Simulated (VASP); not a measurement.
# IrOs (P-6m2) in VASP: relaxation of cell and atoms with r2SCAN

Aim: the relaxation of cell and atoms of IrOs with r2SCAN.

Everything below comes from runs of VASP 6.6.1. Logs are shortened: lines on timing, memory, paths and dates and some standing lists are left out, and cuts for length are marked.

### Step 1. The cell of the first run

The structure is hexagonal, space group P-6m2 (No. 187). Conventional cell: a = 2.683 Å, b = 2.683 Å, c = 4.279 Å, α = 90.00°, β = 90.00°, γ = 120.00°. Within 3.5 Å of Os (site symmetry -6m2) lie 6 Ir at 2.64 Å and 6 Os at 2.68 Å. Ir (site symmetry -6m2) has 6 Os at 2.64 Å and 6 Ir at 2.68 Å within 3.5 Å.

### Step 2. Relaxation of cell and atoms, r2SCAN, target pressure 25 GPa, at which the enthalpy is minimised

The input, POSCAR:

```
IrOs
1.0
    2.6834982257      0.0000000000      0.0000000000
   -1.3417491128      2.3239776344      0.0000000000
    0.0000000000      0.0000000000      4.2789460437
Os Ir
1 1
Direct
    0.3333333333      0.6666666667      0.0000000000
    0.6666666667      0.3333333333      0.5000000000
```

The input, INCAR.step1:

```
PREC = Accurate
ENCUT = 600
ISMEAR = 0
SIGMA = 0.1
LREAL = F
LASPH = T
NELM = 100
GGA = PE
ALGO = Normal
EDIFF = 1E-4
LWAVE = T
LCHARG = F
```

The input, INCAR.step2:

```
PREC = Accurate
ENCUT = 600
EDIFF = 1E-6
ISMEAR = 0
SIGMA = 0.1
LREAL = F
LASPH = T
NELM = 100
ALGO = Normal
ISIF = 3
LWAVE = F
LCHARG = F
METAGGA = R2SCAN
LMIXTAU = T
IBRION = 2
NSW = 70
EDIFFG = -0.008
PSTRESS = 250.0
ISTART = 1
```

The input, KPOINTS:

```
regular mesh
0
Gamma
  18 18 10
```

Potentials or basis: VASP PAW PBE potentials, release 64 (Os, Ir).

Run with:

```bash
> cat potpaw_PBE.64/Os/POTCAR potpaw_PBE.64/Ir/POTCAR > POTCAR
> cp INCAR.step1 INCAR
> mpirun -np 1 vasp_std > vasp.out
> cp INCAR.step2 INCAR
> mpirun -np 1 vasp_std > vasp.out
```

OUTCAR:

```text
PREC = Accurate
   ENCUT = 600
   EDIFF = 1E-6
   ISMEAR = 0
   LREAL = F
   LASPH = T
   NELM = 100
   ISIF = 3
   METAGGA = R2SCAN
   IBRION = 2
   NSW = 70
   EDIFFG = -0.008
   PSTRESS = 250.0
   ISTART = 1

 ion  position               nearest neighbor table
   1  0.333  0.667  0.000-   2 2.64   2 2.64   2 2.64   2 2.64   2 2.64   2 2.64
   2  0.667  0.333  0.500-   1 2.64   1 2.64   1 2.64   1 2.64   1 2.64   1 2.64

  LATTYP: Found a hexagonal cell.
 ALAT       =     2.6834982257
 C/A-ratio  =     1.5945402917

  Lattice vectors:

 A1 = (   2.6834982257,   0.0000000000,   0.0000000000)
 A2 = (  -1.3417491128,   2.3239776344,   0.0000000000)
 A3 = (   0.0000000000,   0.0000000000,   4.2789460437)

Analysis of symmetry for initial positions (statically):
=====================================================================
 Subroutine PRICEL returns:
 Original cell was already a primitive cell.

 Routine SETGRP: Setting up the symmetry group for a
 hexagonal supercell.

 Subroutine GETGRP returns: Found 12 space group operations
 (whereof 12 operations were pure point group operations)
 out of a pool of 24 trial point group operations.

The static configuration has the point symmetry D_3h.

Analysis of symmetry for dynamics (positions and initial velocities):
=====================================================================
 Subroutine PRICEL returns:
 Original cell was already a primitive cell.

 Routine SETGRP: Setting up the symmetry group for a
 hexagonal supercell.

 Subroutine GETGRP returns: Found 12 space group operations
 (whereof 12 operations were pure point group operations)
 out of a pool of 24 trial point group operations.

The dynamic configuration has the point symmetry D_3h.

 Subroutine INISYM returns: Found 12 space group operations
 (whereof 12 operations are pure point group operations),
 and found     1 'primitive' translations

----------------------------------------------------------------------------------------

                                     Primitive cell

  volume of cell :      26.6852

  direct lattice vectors                    reciprocal lattice vectors
     2.683498226  0.000000000  0.000000000     0.372647908  0.215148370  0.000000000
    -1.341749113  2.323977634  0.000000000     0.000000000  0.430296740  0.000000000
     0.000000000  0.000000000  4.278946044     0.000000000  0.000000000  0.233702409

  length of vectors
     2.683498226  2.683498226  4.278946044     0.430296740  0.430296740  0.233702409

  position of ions in fractional coordinates (direct lattice)
     0.333333333  0.666666667  0.000000000
     0.666666667  0.333333333  0.500000000

  ion indices of the primitive-cell ions
   primitive index   ion index
                 1           1
                 2           2

----------------------------------------------------------------------------------------

 KPOINTS: regular mesh

Automatic generation of k-mesh.
 Grid dimensions read from file:
 generate k-points for:   18   18   10

 Generating k-lattice:

  Cartesian coordinates                     Fractional coordinates (reciprocal lattice)
     0.020702662  0.011952687  0.000000000     0.055555556 -0.000000000  0.000000000
     0.000000000  0.023905374  0.000000000     0.000000000  0.055555556  0.000000000
     0.000000000  0.000000000  0.023370241     0.000000000  0.000000000  0.100000000

  Length of vectors
     0.023905374  0.023905374  0.023370241

  Shift w.r.t. Gamma in fractional coordinates (k-lattice)
     0.000000000  0.000000000  0.000000000

 Subroutine IBZKPT returns following result:
 ===========================================

 Found    222 irreducible k-points:

 Following reciprocal coordinates:
            Coordinates               Weight
  0.000000  0.000000  0.000000      1.000000
  0.055556  0.000000  0.000000      6.000000
  0.111111  0.000000  0.000000      6.000000
  0.166667 -0.000000  0.000000      6.000000
  0.222222  0.000000  0.000000      6.000000
  0.277778  0.000000  0.000000      6.000000
[... 16 lines left out ...]
  0.333333  0.111111  0.000000     12.000000
  0.388889  0.111111  0.000000     12.000000
 [... further k-points ...]
   k-points           NKPTS =    222   k-points in BZ     NKDIM =    222   number of bands    NBANDS=     12
   number of dos      NEDOS =    301   number of ions     NIONS =      2
   total plane-waves  NPLWV =  20736
   dimension x,y,z NGX =    24 NGY =   24 NGZ =   36
   dimension x,y,z NGXF=    48 NGYF=   48 NGZF=   72
   ions per type =               1   1
   NGX,Y,Z   is equivalent  to a cutoff of  14.87, 14.87, 13.99 a.u.
   NGXF,Y,Z  is equivalent  to a cutoff of  29.74, 29.74, 27.97 a.u.
 SYSTEM =  unknown system
   PREC   = accura    normal or accurate (medium, high low for compatibility)
   ISTART =      1    job   : 0-new  1-cont  2-samecut
   ICHARG =      0    charge: 1-file 2-atom 10-const
   ISPIN  =      1    spin polarized calculation?
   LNONCOLLINEAR =      F non collinear calculations
   LSORBIT =      F    spin-orbit coupling
   LASPH  =      T    aspherical Exc in radial PAW
   ENCUT  =  600.0 eV  44.10 Ry    6.64 a.u.   5.36  5.36  8.55*2*pi/ulx,y,z
   NELM   =    100;   NELMIN=  2; NELMDL=  0     # of ELM steps
   EDIFF  = 0.1E-05   stopping-criterion for ELM
   LREAL  =      F    real-space projection
   EDIFFG = -.8E-02   stopping-criterion for IOM
   NSW    =     70    number of steps for IOM
   IBRION =      2    ionic relax: 0-MD 1-quasi-New 2-CG
   NFREE  =      1    steps in history (QN), initial steepest desc. (CG)
   ISIF   =      3    stress and relaxation
   ISYM   =      2    0-nonsym 1-usesym 2-fastsym
   POTIM  = 0.5000    time-step for ionic-motion
   TEBEG  =    0.0;   TEEND  =   0.0 temperature during run
   PSTRESS=  250.0 pullay stress
   NELECT =      17.0000    total number of electrons
   NUPDOWN=      -1.0000    fix difference up-down
   EMIN   =  10.00;   EMAX   =-10.00  energy-range for DOS
   EFERMI =   0.00;   METHOD = LEGACY
   ISMEAR =     0;   SIGMA  =   0.10  broadening in eV -4-tet -1-fermi 0-gaus
   EFERMI_NEDOS =   21; number of points for ismear=-14 and -15
   IALGO  =     38    algorithm
   IMIX   =      4    mixing-type and parameters
     AMIX     =   0.40;   BMIX     =  1.00
     AMIX_MAG =   1.60;   BMIX_MAG =  1.00
  volume/ion in A,a.u.               =      13.34        90.04
  Fermi-wavevector in a.u.,A,eV,Ry     =   1.408644  2.661950 26.997723  1.984277
  Thomas-Fermi vector in A             =   2.530780
   LORBIT       =      0    0 simple, 1 ext, 2 COOP (PROOUT), +10 PAW based schemes
   METAGGA = R2SCAN    functional components
   LHFCALC =     F    Hartree Fock is set to
   AEXX    =    0.0000 exact exchange contribution
   IVDW    =     0    specifies the selected vdW correction
   LEPSILON=     F    determine dielectric tensor
   LRPA    =     F    only Hartree local field effects (RPA)
 conjugate gradient relaxation of ions
 non-spin polarized calculation
 Gauss-broadening in eV      SIGMA  =   0.10
  energy-cutoff  :      600.00
  volume of cell :       26.69
 maximum number of plane-waves:       917
 NGX is ok and might be reduce to    24
   NGX = 11   NGY = 11   NGZ = 17

--------------------------------------- Ionic step        1  -------------------------------------------

 number of electron      17.0000000 magnetization

 Free energy of the ion-electron system (eV)
  ---------------------------------------------------
  ext. energy  EPLUGINS =         0.00000000
  ---------------------------------------------------
  free energy    TOTEN  =      -105.16278785 eV

  energy without entropy =     -105.15768961  energy(sigma->0) =     -105.16023873

------------------------ aborting loop because EDIFF is reached ----------------------------------------

  FORCE on cell =-STRESS in cart. coord.  units (eV):
  Direction    XX          YY          ZZ          XY          YZ          ZX
  --------------------------------------------------------------------------------------
  -------------------------------------------------------------------------------------
  Total        4.6912500      4.6912500      4.8523167      0.0000000      0.0000000      0.0000000
  in kB      281.6625392    281.6625392    291.3329803      0.0000000      0.0000000      0.0000000
  external PRESSURE =      34.8860196 kB  Pullay stress =     250.0000000 kB
[... 213 lines left out ...]
  enthalpy is  TOTEN    =      -101.0007860722 eV   P V=        4.1898881072

--------------------------------------- Ionic step        7  -------------------------------------------

 number of electron      17.0000000 magnetization

 Free energy of the ion-electron system (eV)
  ---------------------------------------------------
  ext. energy  EPLUGINS =         0.00000000
  ---------------------------------------------------
  free energy    TOTEN  =      -105.19097000 eV

  energy without entropy =     -105.18578924  energy(sigma->0) =     -105.18837962

 E-fermi :  10.7816     XC(G=0): -15.6869

 val. band max:       10.7712919376   @ k =   0.2778   0.1111   0.2000
 cond. band min:      10.7859955811   @ k =   0.2778   0.1111   0.3000
 fundamental gap:      0.0147036435
 Fermi energy:        10.7815582805

 k-point     1 :       0.0000    0.0000    0.0000
  band No.  band energies     occupation
      1      -1.4790      2.00000
      2       1.7281      2.00000
      3       6.5122      2.00000
      4       6.5122      2.00000
      5       6.8031      2.00000
      6       7.7761      2.00000
      7       7.7761      2.00000
      8       8.2046      2.00000
      9       8.2046      2.00000
     10      10.1230      2.00000
     11      11.7639      0.00000
     12      11.7639      0.00000
[... 331 lines left out ...]
 k-point    24 :       0.3889    0.1111    0.0000
  band No.  band energies     occupation
      1       2.6727      2.00000
      2       3.0023      2.00000
      3       3.1872      2.00000
      4       6.0735      2.00000
      5       6.3684      2.00000
      6       7.1269      2.00000
      7       7.8246      2.00000
      8      11.3227      0.00000
      9      12.1841      0.00000
     10      12.4287      0.00000
     11      14.2620      0.00000
     12      17.6125      0.00000

 [... further k-points ...]

------------------------ aborting loop because EDIFF is reached ----------------------------------------

  FORCE on cell =-STRESS in cart. coord.  units (eV):
  Direction    XX          YY          ZZ          XY          YZ          ZX
  --------------------------------------------------------------------------------------
  -------------------------------------------------------------------------------------
  Total        4.2052941      4.2052941      4.2055814      0.0000000      0.0000000      0.0000000
  in kB      250.9026305    250.9026305    250.9197694      0.0000000      0.0000000      0.0000000
  external PRESSURE =       0.9083434 kB  Pullay stress =     250.0000000 kB
[... 17 lines left out ...]
  FREE ENERGIE OF THE ION-ELECTRON SYSTEM (eV)
  ---------------------------------------------------
  free  energy   TOTEN  =      -105.1909699970 eV

  energy  without entropy=     -105.1857892351  energy(sigma->0) =     -105.18837962

  enthalpy is  TOTEN    =      -101.0008045769 eV   P V=        4.1901654201

 reached required accuracy - stopping structural energy minimisation
```

Wall time 6.6 min (1 thread of Intel Xeon 6975P-C (Granite Rapids), shared host); peak memory 0.27 GiB.

Results:

- Free energy: -105.1910 eV
- Relaxed volume: 13.43 Å³/atom
- Relaxed cell: a = 2.688 Å, b = 2.688 Å, c = 4.292 Å, α = 90.00°, β = 90.00°, γ = 120.00°
- Space group after relaxing (to 0.1 Å): P-6m2 (No. 187)
- Energy change on relaxing (the run minimises the enthalpy): -14.1 meV/atom
- Ionic steps: 7
- Pressure after relaxing: 25.1 GPa
- Band gap on the k mesh: zero (an odd number of electrons rules out a gap without spin polarisation)

The path:
| step | energy change (eV) | largest force (eV/Å) | pressure (GPa) | volume (Å³) |
| --- | --- | --- | --- | --- |
| 1 | 0.0000 | 0.0000 | 28.49 | 26.69 |
| 2 | -0.1254 | 0.0000 | 7.80 | 27.82 |
| 3 | -0.0295 | 0.0000 | 24.93 | 26.86 |
| 4 | -0.0290 | 0.0000 | 24.96 | 26.86 |
| 5 | -0.0284 | 0.0000 | 25.05 | 26.86 |
| 6 | -0.0279 | 0.0000 | 25.13 | 26.85 |
| 7 | -0.0282 | 0.0000 | 25.09 | 26.85 |

Final structure:
```
CELL_PARAMETERS angstrom
2.68800 0.00000 0.00000
-1.34400 2.32788 0.00000
0.00000 0.00000 4.29153
ATOMIC_POSITIONS crystal
Os 0.33333 0.66667 0.00000
Ir 0.66667 0.33333 0.50000
```

Caveat: the cell is relaxed towards a set pressure, so the run minimises the enthalpy, not the energy; the PAW data sets were made with another functional, which shifts forces and pressure a little; spin-orbit coupling is left out, which moves the levels of the heavy elements.
